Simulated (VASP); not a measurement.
Input of a VASP 6.6.1 run:

File INCAR:

```
SYSTEM = CdAu
PREC     = Accurate       ! precision mode
ENCUT    = 520            ! plane-wave cutoff, eV
EDIFF    = 1E-6           ! SCF threshold, eV
ISMEAR   = -5             ! smearing method
SIGMA    = 0.05           ! smearing width, eV
LREAL    = .FALSE.        ! projectors in reciprocal space
LASPH    = .TRUE.         ! aspherical terms in the spheres
NELM     = 80             ! most SCF steps
ALGO     = Fast           ! electronic algorithm
ISIF     = 2              ! what is computed and relaxed
LWAVE    = .FALSE.        ! write WAVECAR
LCHARG   = .TRUE.         ! write CHGCAR
MAGMOM   = 0 0 0 0 0 0    ! initial moments
LORBIT   = 11             ! projections on sites
LSORBIT  = .TRUE.         ! spin-orbit coupling
GGA_COMPAT= .FALSE.      
LMAXMIX  = 4              ! l up to which the mixer works
GGA      = PS             ! functional
LUSE_VDW = .TRUE.       
IVDW_NL  = 2            
BPARAM   = 20.0         
CPARAM   = 0.0093       
LVHAR    = .TRUE.
```

KPOINTS

```
Automatic mesh
0
G
  6 6 6
  0 0 0
```

Contents of POSCAR:

```
CdAu
1.0
    3.2289949030      0.0000000000      0.0000000000
    0.0000000000      3.2289949030      0.0000000000
    0.0000000000      0.0000000000      3.2289949030
Au Cd
1 1
Direct
    0.0000000000      0.0000000000      0.0000000000
    0.5000000000      0.5000000000      0.5000000000
```

Potentials or basis: VASP PAW PBE potentials, release 64 (Au, Cd).

Run with:

```sh
$ cat potpaw_PBE.64/Au/POTCAR potpaw_PBE.64/Cd/POTCAR > POTCAR
$ mpirun -np 1 vasp_ncl > vasp.out
```

**Question.** Estimate the pressure.

**Answer.** 11.0 GPa.

Caveat: the PAW data sets were made with another functional, which shifts forces and pressure a little.

Time and hardware: the VASP run behind this (2 atoms in its input) needed 41 s of wall time on one MPI rank of Intel Xeon Platinum 8488C (Sapphire Rapids). The host was shared, so the time is rough.
